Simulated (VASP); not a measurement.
# TlBi2 (P6/mmm) in VASP: single point with PBEsol

Aim: the single point of TlBi2 with PBEsol.

Program: VASP 6.6.1. These are calculated values, not measurements. Logs are shortened: lines on timing, memory, paths and dates and some standing lists are left out, and cuts for length are marked.

## Step 1: The cell of the first run

Symmetry: P6/mmm, No. 191, hexagonal system. The conventional cell has a = 5.680 Å, b = 5.680 Å, c = 3.370 Å, α = 90.00°, β = 90.00°, γ = 120.00°. Tl (site symmetry 6/mmm) has 2 Tl at 3.37 Å and 12 Bi at 3.69 Å within 4.4 Å. Within 4.3 Å of Bi (site symmetry -6m2) lie 5 Bi at 3.28 to 3.37 Å and 6 Tl at 3.69 Å.

## Step 2: Single point, PBEsol

The input, INCAR:

```
ALGO     = Normal         # electronic algorithm
EDIFF    = 1E-6           # SCF threshold, eV
ENCUT    = 520            # plane-wave cutoff, eV
GGA      = PS             # functional
ISIF     = 2              # what is computed and relaxed
ISMEAR   = 0              # smearing method
LASPH    = T              # aspherical terms in the spheres
LCHARG   = T              # write CHGCAR
LELF     = T              # ELF
LREAL    = F              # projectors in reciprocal space
LVHAR    = T            
LWAVE    = F              # write WAVECAR
NBANDS   = 28             # bands
NELM     = 100            # most SCF steps
PREC     = Accurate       # precision mode
SIGMA    = 0.1            # smearing width, eV
```

The input, KPOINTS:

```
k-points
0
Gamma
  9 9 12
```

The input, POSCAR:

```
TlBi2
1.0
    5.6800000000      0.0000000000      0.0000000000
   -2.8400000000      4.9190242900      0.0000000000
    0.0000000000      0.0000000000      3.3700000000
Tl Bi
1 2
Direct
    0.0000000000      0.0000000000      0.0000000000
    0.6666666700      0.3333333300      0.5000000000
    0.3333333300      0.6666666700      0.5000000000
```

Potentials or basis: VASP PAW PBE potentials, release 64 (Tl_d, Bi_d).

Started as:

```bash
> cat potpaw_PBE.64/Tl_d/POTCAR potpaw_PBE.64/Bi_d/POTCAR > POTCAR
> mpirun -np 1 vasp_std > vasp.out
```

OUTCAR:

```text
EDIFF = 1E-6
   ENCUT = 520
   GGA = PS
   ISIF = 2
   ISMEAR = 0
   LASPH = T
   LREAL = F
   NELM = 100
   PREC = Accurate

 ion  position               nearest neighbor table
   1  0.000  0.000  0.000-   2 3.69   3 3.69   2 3.69   3 3.69   3 3.69   3 3.69   2 3.69   2 3.69
                             2 3.69   2 3.69   3 3.69   3 3.69
   2  0.667  0.333  0.500-   3 3.28   3 3.28   3 3.28   1 3.69   1 3.69   1 3.69   1 3.69   1 3.69
                             1 3.69
   3  0.333  0.667  0.500-   2 3.28   2 3.28   2 3.28   1 3.69   1 3.69   1 3.69   1 3.69   1 3.69
                             1 3.69

  LATTYP: Found a hexagonal cell.
 ALAT       =     5.6800000000
 C/A-ratio  =     0.5933098592

  Lattice vectors:

 A1 = (   5.6800000000,   0.0000000000,   0.0000000000)
 A2 = (  -2.8400000000,   4.9190242900,   0.0000000000)
 A3 = (   0.0000000000,   0.0000000000,   3.3700000000)

Analysis of symmetry for initial positions (statically):
=====================================================================
 Subroutine PRICEL returns:
 Original cell was already a primitive cell.

 Routine SETGRP: Setting up the symmetry group for a
 hexagonal supercell.

 Subroutine GETGRP returns: Found 24 space group operations
 (whereof 24 operations were pure point group operations)
 out of a pool of 24 trial point group operations.

The static configuration has the point symmetry D_6h.

Analysis of symmetry for dynamics (positions and initial velocities):
=====================================================================
 Subroutine PRICEL returns:
 Original cell was already a primitive cell.

 Routine SETGRP: Setting up the symmetry group for a
 hexagonal supercell.

 Subroutine GETGRP returns: Found 24 space group operations
 (whereof 24 operations were pure point group operations)
 out of a pool of 24 trial point group operations.

The dynamic configuration has the point symmetry D_6h.

 Subroutine INISYM returns: Found 24 space group operations
 (whereof 24 operations are pure point group operations),
 and found     1 'primitive' translations

----------------------------------------------------------------------------------------

                                     Primitive cell

  volume of cell :      94.1580

  direct lattice vectors                    reciprocal lattice vectors
     5.680000000  0.000000000  0.000000000     0.176056338  0.101646174  0.000000000
    -2.840000000  4.919024290  0.000000000     0.000000000  0.203292348  0.000000000
[... 82 lines left out ...]
   LNONCOLLINEAR =      F non collinear calculations
   LSORBIT =      F    spin-orbit coupling
   LASPH  =      T    aspherical Exc in radial PAW
   ENCUT  =  520.0 eV  38.22 Ry    6.18 a.u.  10.56 10.56  6.27*2*pi/ulx,y,z
   NELM   =    100;   NELMIN=  2; NELMDL= -5     # of ELM steps
   EDIFF  = 0.1E-05   stopping-criterion for ELM
   LREAL  =      F    real-space projection
   EDIFFG = 0.1E-04   stopping-criterion for IOM
   NSW    =      0    number of steps for IOM
   IBRION =     -1    ionic relax: 0-MD 1-quasi-New 2-CG
   NFREE  =      0    steps in history (QN), initial steepest desc. (CG)
   ISIF   =      2    stress and relaxation
   ISYM   =      2    0-nonsym 1-usesym 2-fastsym
   POTIM  = 0.5000    time-step for ionic-motion
   TEBEG  =    0.0;   TEEND  =   0.0 temperature during run
   PSTRESS=    0.0 pullay stress
   NELECT =      43.0000    total number of electrons
   NUPDOWN=      -1.0000    fix difference up-down
   EMIN   =  10.00;   EMAX   =-10.00  energy-range for DOS
   EFERMI =   0.00;   METHOD = LEGACY
   ISMEAR =     0;   SIGMA  =   0.10  broadening in eV -4-tet -1-fermi 0-gaus
   EFERMI_NEDOS =   21; number of points for ismear=-14 and -15
   IALGO  =     38    algorithm
   IMIX   =      4    mixing-type and parameters
     AMIX     =   0.40;   BMIX     =  1.00
     AMIX_MAG =   1.60;   BMIX_MAG =  1.00
  volume/ion in A,a.u.               =      31.39       211.80
  Fermi-wavevector in a.u.,A,eV,Ry     =   1.260700  2.382378 21.624633  1.589366
  Thomas-Fermi vector in A             =   2.394197
   LORBIT       =      0    0 simple, 1 ext, 2 COOP (PROOUT), +10 PAW based schemes
   GGA     = PS    functional components
   LHFCALC =     F    Hartree Fock is set to
   AEXX    =    0.0000 exact exchange contribution
   IVDW    =     0    specifies the selected vdW correction
   LEPSILON=     F    determine dielectric tensor
   LRPA    =     F    only Hartree local field effects (RPA)
 non-spin polarized calculation
 Gauss-broadening in eV      SIGMA  =   0.10
  energy-cutoff  :      520.00
  volume of cell :       94.16
 maximum number of plane-waves:      2561
   NGX = 21   NGY = 21   NGZ = 13

 number of electron      42.9999995 magnetization

 Free energy of the ion-electron system (eV)
  ---------------------------------------------------
  ext. energy  EPLUGINS =         0.00000000
  ---------------------------------------------------
  free energy    TOTEN  =       -11.32420913 eV

  energy without entropy =      -11.31710387  energy(sigma->0) =      -11.32065650

 E-fermi :   6.9124     XC(G=0): -10.2168

 val. band max:        6.9031484597   @ k =   0.2222   0.2222   0.2500
 cond. band min:       6.9464604921   @ k =   0.1111   0.0000   0.1667
 fundamental gap:      0.0433120324
 Fermi energy:         6.9124106396

 k-point     1 :       0.0000    0.0000    0.0000
  band No.  band energies     occupation
      1     -16.0059      2.00000
      2     -15.9087      2.00000
      3     -15.9087      2.00000
      4     -15.9022      2.00000
      5     -15.8375      2.00000
      6     -15.8375      2.00000
[... 733 lines left out ...]
     27      12.6190      0.00000
     28      14.5694      0.00000

 [... further k-points ...]
[... 5 lines left out ...]
  --------------------------------------------------------------------------------------
  -------------------------------------------------------------------------------------
  Total       -0.6174782     -0.6174782     -0.9134764      0.0000000      0.0000000     -0.0000000
  in kB      -10.5069100    -10.5069099    -15.5435685      0.0000000      0.0000000     -0.0000000
  external PRESSURE =     -12.1857961 kB  Pullay stress =       0.0000000 kB

 VOLUME and BASIS-vectors are now :
 -----------------------------------------------------------------------------
  energy-cutoff  :      520.00
  volume of cell :       94.16
      direct lattice vectors                 reciprocal lattice vectors
     5.680000000  0.000000000  0.000000000     0.176056338  0.101646174  0.000000000
    -2.840000000  4.919024290  0.000000000     0.000000000  0.203292348  0.000000000
     0.000000000  0.000000000  3.370000000     0.000000000  0.000000000  0.296735905

 POSITION                                       TOTAL-FORCE (eV/Angst)
 -----------------------------------------------------------------------------------
      0.00000      0.00000      0.00000         0.000000      0.000000      0.000000
      2.84000      1.63967      1.68500        -0.000000      0.000000      0.000000
     -0.00000      3.27935      1.68500         0.000000     -0.000000      0.000000
 -----------------------------------------------------------------------------------
    total drift:                                0.000000     -0.000000     -0.000000

  FREE ENERGIE OF THE ION-ELECTRON SYSTEM (eV)
  ---------------------------------------------------
  free  energy   TOTEN  =       -11.3242091317 eV

  energy  without entropy=      -11.3171038692  energy(sigma->0) =      -11.32065650
```

OSZICAR:

```text
N       E                     dE             d eps       ncg     rms          rms(c)
DAV:   1     0.426120228762E+03    0.42612E+03   -0.22300E+04  4708   0.173E+03
DAV:   2     0.261963664170E+02   -0.39992E+03   -0.39211E+03  4740   0.474E+02
DAV:   3    -0.100051496870E+02   -0.36202E+02   -0.35638E+02  5524   0.154E+02
DAV:   4    -0.113023914143E+02   -0.12972E+01   -0.12935E+01  5332   0.295E+01
DAV:   5    -0.113645373137E+02   -0.62146E-01   -0.62142E-01  6524   0.623E+00    0.212E+00
DAV:   6    -0.113312885983E+02    0.33249E-01   -0.76316E-02  5376   0.242E+00    0.147E+00
DAV:   7    -0.113245743776E+02    0.67142E-02   -0.33012E-02  5280   0.166E+00    0.523E-01
DAV:   8    -0.113242030448E+02    0.37133E-03   -0.30197E-03  5204   0.443E-01    0.372E-02
DAV:   9    -0.113242081319E+02   -0.50871E-05   -0.17007E-04  6224   0.843E-02    0.158E-02
DAV:  10    -0.113242096962E+02   -0.15643E-05   -0.23145E-05  5532   0.519E-02    0.345E-03
DAV:  11    -0.113242091317E+02    0.56452E-06   -0.15364E-06  3220   0.127E-02
   1 F= -.11324209E+02 E0= -.11320657E+02  d E =-.710526E-02
```

stdout:

```text
POSCAR found type information on POSCAR TlBi
 POSCAR found :  2 types and       3 ions
 scaLAPACK will be used
 -----------------------------------------------------------------------------
|                                                                             |
|                                                                             |
|     You enforced a specific xc type in the INCAR file but a different       |
|     I HOPE YOU KNOW WHAT YOU ARE DOING!                                     |
|                                                                             |
 -----------------------------------------------------------------------------

 LDA part: xc-table for (Slater+PW92), standard interpolation
 POSCAR, INCAR and KPOINTS ok, starting setup
 FFT: planning ... GRIDC
 FFT: planning ... GRID_SOFT
 FFT: planning ... GRID
 WAVECAR not read
 entering main loop
```

It took 3 min on 1 thread of Intel Xeon 6975P-C (Granite Rapids), shared host; peak memory 0.34 GiB.

Results:

| Property | Result |
| --- | --- |
| Free energy | -11.3242 eV |
| Pressure | -1.2 GPa |
| Band gap on the k mesh | zero (an odd number of electrons rules out a gap without spin polarisation) |

Stress tensor (GPa, compression positive):
```
-1.05  0.00  0.00
 0.00 -1.05  0.00
 0.00  0.00 -1.55
```

Caveat: the PAW data sets were made with another functional, which shifts forces and pressure a little; spin-orbit coupling is left out, which moves the levels of the heavy elements.
